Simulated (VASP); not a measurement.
# B2Ru in VASP: reference runs

How does B2Ru come out in PBE? The cell is run as given.

Program: VASP 6.6.1. These are calculated values, not measurements. Logs are shortened: lines on timing, memory, paths and dates and some standing lists are left out, and cuts for length are marked.

## Step 1: The undisturbed slab

The cell holds a slab with vacuum, 12 atoms: a = 2.905 Å, b = 2.905 Å, c = 28.525 Å, α = 90.00°, β = 90.00°, γ = 120.00°.

## Step 2: Single point, PBE (the (0 0 1) slab of B3Ru2, cut from the database cell, not relaxed)

Input file INCAR:

```
PREC     = Accurate       # precision mode
ENCUT    = 520            # plane-wave cutoff, eV
EDIFF    = 1E-7           # SCF threshold, eV
ISMEAR   = -1             # smearing method
SIGMA    = 0.05           # smearing width, eV
LREAL    = F              # projectors in reciprocal space
LASPH    = T              # aspherical terms in the spheres
NELM     = 80             # most SCF steps
ALGO     = Normal         # electronic algorithm
ISIF     = 2              # what is computed and relaxed
LWAVE    = F              # write WAVECAR
LCHARG   = T              # write CHGCAR
LDIPOL   = T            
IDIPOL   = 3            
DIPOL    = 0.5 0.5 0.500
GGA      = PE             # functional
LELF     = T              # ELF
LVHAR    = T            
LVACPOTAV= T            
NBANDS   = 52             # bands
```

Input file KPOINTS:

```
regular mesh
0
Gamma
  10 10 1
```

Input file POSCAR:

```
B2Ru
1.0
    2.9050998265      0.0000000000      0.0000000000
   -1.4525499133      2.5158902503      0.0000000000
    0.0000000000      0.0000000000     28.5248750000
B Ru
8 4
Direct
    0.3333333333      0.6666666666      0.2629284090
    0.6666666667      0.3333333334      0.2879022257
    0.6666666667      0.3333333334      0.3877076587
    0.6666666667      0.3333333334      0.4875130916
    0.3333333333      0.6666666666      0.5124869084
    0.3333333333      0.6666666666      0.6122923413
    0.3333333333      0.6666666666      0.7120977743
    0.6666666667      0.3333333334      0.7370715910
    0.3333333333      0.6666666666      0.3382316531
    0.3333333333      0.6666666666      0.4371836643
    0.6666666667      0.3333333334      0.5628163357
    0.6666666667      0.3333333334      0.6617683469
```

Potentials or basis: VASP PAW PBE potentials, release 64 (B, Ru_pv).

Started as:

```bash
cat potpaw_PBE.64/B/POTCAR potpaw_PBE.64/Ru_pv/POTCAR > POTCAR
mpirun -np 1 vasp_std > vasp.out
```

OUTCAR:

```text
PREC = Accurate
   ENCUT = 520
   EDIFF = 1E-7
   ISMEAR = -1
   LREAL = F
   LASPH = T
   NELM = 80
   ISIF = 2
   GGA = PE

 ion  position               nearest neighbor table
   1  0.333  0.667  0.263-   2 1.82   2 1.82   2 1.82   9 2.15
   2  0.667  0.333  0.288-   1 1.82   1 1.82   1 1.82   9 2.21   9 2.21   9 2.21
   3  0.667  0.333  0.388-   9 2.19  10 2.19   9 2.19  10 2.19   9 2.19  10 2.19
   4  0.667  0.333  0.488-   5 1.82   5 1.82   5 1.82  11 2.15  10 2.21  10 2.21  10 2.21
   5  0.333  0.667  0.512-   4 1.82   4 1.82   4 1.82  10 2.15  11 2.21  11 2.21  11 2.21
   6  0.333  0.667  0.612-  11 2.19  12 2.19  11 2.19  12 2.19  11 2.19  12 2.19
   7  0.333  0.667  0.712-   8 1.82   8 1.82   8 1.82  12 2.21  12 2.21  12 2.21
   8  0.667  0.333  0.737-   7 1.82   7 1.82   7 1.82  12 2.15
   9  0.333  0.667  0.338-   1 2.15   3 2.19   3 2.19   3 2.19   2 2.21   2 2.21   2 2.21  10 2.82

  10  0.333  0.667  0.437-   5 2.15   3 2.19   3 2.19   3 2.19   4 2.21   4 2.21   4 2.21   9 2.82

  11  0.667  0.333  0.563-   4 2.15   6 2.19   6 2.19   6 2.19   5 2.21   5 2.21   5 2.21  12 2.82

  12  0.667  0.333  0.662-   8 2.15   6 2.19   6 2.19   6 2.19   7 2.21   7 2.21   7 2.21  11 2.82

  LATTYP: Found a hexagonal cell.
 ALAT       =     2.9050998265
 C/A-ratio  =     9.8188966657

  Lattice vectors:

 A1 = (   2.9050998265,   0.0000000000,   0.0000000000)
 A2 = (  -1.4525499133,   2.5158902503,   0.0000000000)
 A3 = (   0.0000000000,   0.0000000000,  28.5248750000)

Analysis of symmetry for initial positions (statically):
=====================================================================
 Subroutine PRICEL returns:
 Original cell was already a primitive cell.

 Routine SETGRP: Setting up the symmetry group for a
 hexagonal supercell.

 Subroutine GETGRP returns: Found 12 space group operations
 (whereof 12 operations were pure point group operations)
 out of a pool of 24 trial point group operations.

The static configuration has the point symmetry D_3d.

Analysis of symmetry for dynamics (positions and initial velocities):
=====================================================================
 Subroutine PRICEL returns:
 Original cell was already a primitive cell.

 Routine SETGRP: Setting up the symmetry group for a
 hexagonal supercell.

 Subroutine GETGRP returns: Found 12 space group operations
 (whereof 12 operations were pure point group operations)
 out of a pool of 24 trial point group operations.

The dynamic configuration has the point symmetry D_3d.

 Subroutine INISYM returns: Found 12 space group operations
 (whereof 12 operations are pure point group operations),
 and found     1 'primitive' translations

----------------------------------------------------------------------------------------

                                     Primitive cell

  volume of cell :     208.4858

  direct lattice vectors                    reciprocal lattice vectors
     2.905099826  0.000000000  0.000000000     0.344222250  0.198736809  0.000000000
    -1.452549913  2.515890250  0.000000000     0.000000000  0.397473618  0.000000000
     0.000000000  0.000000000 28.524875000     0.000000000  0.000000000  0.035057121

  length of vectors
     2.905099826  2.905099827 28.524875000     0.397473618  0.397473618  0.035057121

  position of ions in fractional coordinates (direct lattice)
     0.333333333  0.666666667  0.262928409
     0.666666667  0.333333333  0.287902226
     0.666666667  0.333333333  0.387707659
     0.666666667  0.333333333  0.487513092
     0.333333333  0.666666667  0.512486908
     0.333333333  0.666666667  0.612292341
     0.333333333  0.666666667  0.712097774
     0.666666667  0.333333333  0.737071591
     0.333333333  0.666666667  0.338231653
     0.333333333  0.666666667  0.437183664
     0.666666667  0.333333333  0.562816336
     0.666666667  0.333333333  0.661768347

  ion indices of the primitive-cell ions
   primitive index   ion index
                 1           1
                 2           2
                 3           3
                 4           4
                 5           5
                 6           6
                 7           7
                 8           8
                 9           9
                10          10
                11          11
                12          12

----------------------------------------------------------------------------------------

 KPOINTS: regular mesh

Automatic generation of k-mesh.
 Grid dimensions read from file:
 generate k-points for:   10   10    1

 Generating k-lattice:

  Cartesian coordinates                     Fractional coordinates (reciprocal lattice)
     0.034422225  0.019873681  0.000000000     0.100000000 -0.000000000  0.000000000
     0.000000000  0.039747362  0.000000000     0.000000000  0.100000000  0.000000000
     0.000000000  0.000000000  0.035057121     0.000000000  0.000000000  1.000000000

  Length of vectors
     0.039747362  0.039747362  0.035057121

  Shift w.r.t. Gamma in fractional coordinates (k-lattice)
     0.000000000  0.000000000  0.000000000

 Subroutine IBZKPT returns following result:
 ===========================================

 Found     14 irreducible k-points:

 Following reciprocal coordinates:
            Coordinates               Weight
  0.000000  0.000000  0.000000      1.000000
  0.100000 -0.000000  0.000000      6.000000
  0.200000 -0.000000  0.000000      6.000000
  0.300000  0.000000  0.000000      6.000000
  0.400000  0.000000  0.000000      6.000000
  0.500000  0.000000  0.000000      3.000000
  0.100000  0.100000  0.000000      6.000000
  0.200000  0.100000  0.000000     12.000000
  0.300000  0.100000  0.000000     12.000000
  0.400000  0.100000  0.000000     12.000000
  0.200000  0.200000  0.000000      6.000000
  0.300000  0.200000  0.000000     12.000000
  0.400000  0.200000  0.000000      6.000000
  0.300000  0.300000  0.000000      6.000000
   k-points           NKPTS =     14   k-points in BZ     NKDIM =     14   number of bands    NBANDS=     52
   number of dos      NEDOS =    301   number of ions     NIONS =     12
   total plane-waves  NPLWV = 124416
   dimension x,y,z NGX =    24 NGY =   24 NGZ =  216
   dimension x,y,z NGXF=    48 NGYF=   48 NGZF=  432
   ions per type =               8   4
   NGX,Y,Z   is equivalent  to a cutoff of  13.73, 13.73, 12.59 a.u.
   NGXF,Y,Z  is equivalent  to a cutoff of  27.47, 27.47, 25.18 a.u.
 SYSTEM =  unknown system
   PREC   = accura    normal or accurate (medium, high low for compatibility)
   ISTART =      0    job   : 0-new  1-cont  2-samecut
   ICHARG =      2    charge: 1-file 2-atom 10-const
   ISPIN  =      1    spin polarized calculation?
   LNONCOLLINEAR =      F non collinear calculations
   LSORBIT =      F    spin-orbit coupling
   LASPH  =      T    aspherical Exc in radial PAW
   ENCUT  =  520.0 eV  38.22 Ry    6.18 a.u.   5.40  5.40 53.04*2*pi/ulx,y,z
   NELM   =     80;   NELMIN=  2; NELMDL= -5     # of ELM steps
   EDIFF  = 0.1E-06   stopping-criterion for ELM
   LREAL  =      F    real-space projection
   EDIFFG = 0.1E-05   stopping-criterion for IOM
   NSW    =      0    number of steps for IOM
   IBRION =     -1    ionic relax: 0-MD 1-quasi-New 2-CG
   NFREE  =      0    steps in history (QN), initial steepest desc. (CG)
   ISIF   =      2    stress and relaxation
   ISYM   =      2    0-nonsym 1-usesym 2-fastsym
   POTIM  = 0.5000    time-step for ionic-motion
   TEBEG  =    0.0;   TEEND  =   0.0 temperature during run
   PSTRESS=    0.0 pullay stress
   NELECT =      80.0000    total number of electrons
   NUPDOWN=      -1.0000    fix difference up-down
   EMIN   =  10.00;   EMAX   =-10.00  energy-range for DOS
   EFERMI =   0.00;   METHOD = LEGACY
   ISMEAR =    -1;   SIGMA  =   0.05  broadening in eV -4-tet -1-fermi 0-gaus
   EFERMI_NEDOS =   21; number of points for ismear=-14 and -15
   IALGO  =     38    algorithm
   IMIX   =      4    mixing-type and parameters
     AMIX     =   0.40;   BMIX     =  1.00
     AMIX_MAG =   1.60;   BMIX_MAG =  1.00
  volume/ion in A,a.u.               =      17.37       117.24
  Fermi-wavevector in a.u.,A,eV,Ry     =   1.189632  2.248079 19.255297  1.415224
  Thomas-Fermi vector in A             =   2.325735
   LORBIT       =      0    0 simple, 1 ext, 2 COOP (PROOUT), +10 PAW based schemes
   GGA     = PE    functional components
   LHFCALC =     F    Hartree Fock is set to
   AEXX    =    0.0000 exact exchange contribution
   IVDW    =     0    specifies the selected vdW correction
   LEPSILON=     F    determine dielectric tensor
   LRPA    =     F    only Hartree local field effects (RPA)
 non-spin polarized calculation
  energy-cutoff  :      520.00
  volume of cell :      208.49
 maximum number of plane-waves:      5699
 NGX is ok and might be reduce to    24
   NGX = 11   NGY = 11   NGZ =107

 number of electron      79.9999990 magnetization

 dipolmoment           0.000000      0.000000      0.000000 electrons x Angstroem

 Free energy of the ion-electron system (eV)
  ---------------------------------------------------
  ext. energy  EPLUGINS =         0.00000000
  ---------------------------------------------------
  free energy    TOTEN  =       -89.10067938 eV

  energy without entropy =      -89.02198398  energy(sigma->0) =      -89.06133168

 E-fermi :   2.8144     XC(G=0):  -7.5060

 val. band max:        2.7991573957   @ k =   0.3000   0.0000   0.0000
 cond. band min:       2.8453583417   @ k =   0.3000   0.1000   0.0000
 fundamental gap:      0.0462009461
 Fermi energy:         2.8144398047

 k-point     1 :       0.0000    0.0000    0.0000
  band No.  band energies     occupation
      1     -40.8503      2.00000
      2     -40.8427      2.00000
      3     -40.6564      2.00000
      4     -40.6511      2.00000
      5     -40.2631      2.00000
      6     -40.2631      2.00000
[... 44 lines left out ...]
     51       7.6836      0.00000
     52       8.1096      0.00000

 k-point     2 :       0.1000   -0.0000    0.0000
  band No.  band energies     occupation
      1     -40.8439      2.00000
      2     -40.8366      2.00000
      3     -40.6509      2.00000
      4     -40.6459      2.00000
      5     -40.3014      2.00000
      6     -40.3013      2.00000
[... 44 lines left out ...]
     51       7.8998      0.00000
     52       8.3363      0.00000

 k-point     3 :       0.2000   -0.0000    0.0000
  band No.  band energies     occupation
      1     -40.8272      2.00000
      2     -40.8209      2.00000
      3     -40.6365      2.00000
      4     -40.6321      2.00000
      5     -40.4009      2.00000
      6     -40.4007      2.00000
[... 44 lines left out ...]
     51       7.9726      0.00000
     52       8.1045      0.00000
[... 496 lines left out ...]
 k-point    13 :       0.4000    0.2000    0.0000
  band No.  band energies     occupation
      1     -40.7769      2.00000
      2     -40.7755      2.00000
      3     -40.6098      2.00000
      4     -40.6095      2.00000
      5     -40.5932      2.00000
      6     -40.5923      2.00000
[... 44 lines left out ...]
     51       7.3746      0.00000
     52       8.5969      0.00000

 k-point    14 :       0.3000    0.3000    0.0000
  band No.  band energies     occupation
      1     -40.7747      2.00000
      2     -40.7738      2.00000
      3     -40.5914      2.00000
      4     -40.5907      2.00000
      5     -40.5720      2.00000
      6     -40.5719      2.00000
[... 44 lines left out ...]
     51       6.9480      0.00000
     52       8.7078      0.00000

------------------------ aborting loop because EDIFF is reached ----------------------------------------

  FORCE on cell =-STRESS in cart. coord.  units (eV):
  Direction    XX          YY          ZZ          XY          YZ          ZX
  --------------------------------------------------------------------------------------
  -------------------------------------------------------------------------------------
  Total       -2.3023165     -2.3023165      1.2095387      0.0000000     -0.0000000      0.0000000
  in kB      -17.6929036    -17.6929036      9.2950952      0.0000000     -0.0000000      0.0000000
  external PRESSURE =      -8.6969040 kB  Pullay stress =       0.0000000 kB

 VOLUME and BASIS-vectors are now :
 -----------------------------------------------------------------------------
  energy-cutoff  :      520.00
  volume of cell :      208.49
      direct lattice vectors                 reciprocal lattice vectors
     2.905099826  0.000000000  0.000000000     0.344222250  0.198736809  0.000000000
    -1.452549913  2.515890250  0.000000000     0.000000000  0.397473618  0.000000000
     0.000000000  0.000000000 28.524875000     0.000000000  0.000000000  0.035057121

 POSITION                                       TOTAL-FORCE (eV/Angst)
 -----------------------------------------------------------------------------------
     -0.00000      1.67726      7.50000         0.000000     -0.000000      1.448322
      1.45255      0.83863      8.21238         0.000000      0.000000     -1.677395
      1.45255      0.83863     11.05931        -0.000000      0.000000     -0.143372
      1.45255      0.83863     13.90625        -0.000000      0.000000     -0.669898
     -0.00000      1.67726     14.61863         0.000000     -0.000000      0.669898
     -0.00000      1.67726     17.46556         0.000000      0.000000      0.143372
     -0.00000      1.67726     20.31250         0.000000     -0.000000      1.677395
      1.45255      0.83863     21.02487         0.000000      0.000000     -1.448322
     -0.00000      1.67726      9.64802        -0.000000     -0.000000      0.019199
     -0.00000      1.67726     12.47061        -0.000000     -0.000000      0.182203
      1.45255      0.83863     16.05427         0.000000      0.000000     -0.182203
      1.45255      0.83863     18.87686         0.000000      0.000000     -0.019199
 -----------------------------------------------------------------------------------
    total drift:                               -0.000000      0.000000      0.000000

  FREE ENERGIE OF THE ION-ELECTRON SYSTEM (eV)
  ---------------------------------------------------
  free  energy   TOTEN  =       -89.1006793841 eV

  energy  without entropy=      -89.0219839821  energy(sigma->0) =      -89.06133168

 vacuum level on the upper side and lower side of the slab         8.040         8.040
```

It took 3.9 min on 1 thread of AMD EPYC 9R45 (Zen 5), shared host; peak memory 0.37 GiB.

What came out:

```yaml
Free_energy: -89.1007 eV
Largest_force: 1.677 eV/Å
Band_gap_on_the_k_mesh: none (metal or under the smearing width)
Work_function_of_the_upper_face: 5.23 eV
Work_function_of_the_lower_face: 5.23 eV
```

Forces on the atoms (eV/Å):
```
B    0.000  0.000  1.448
B    0.000  0.000 -1.677
B    0.000  0.000 -0.143
B    0.000  0.000 -0.670
B    0.000  0.000  0.670
B    0.000  0.000  0.143
B    0.000  0.000  1.677
B    0.000  0.000 -1.448
Ru   0.000  0.000  0.019
Ru   0.000  0.000  0.182
Ru   0.000  0.000 -0.182
Ru   0.000  0.000 -0.019
```
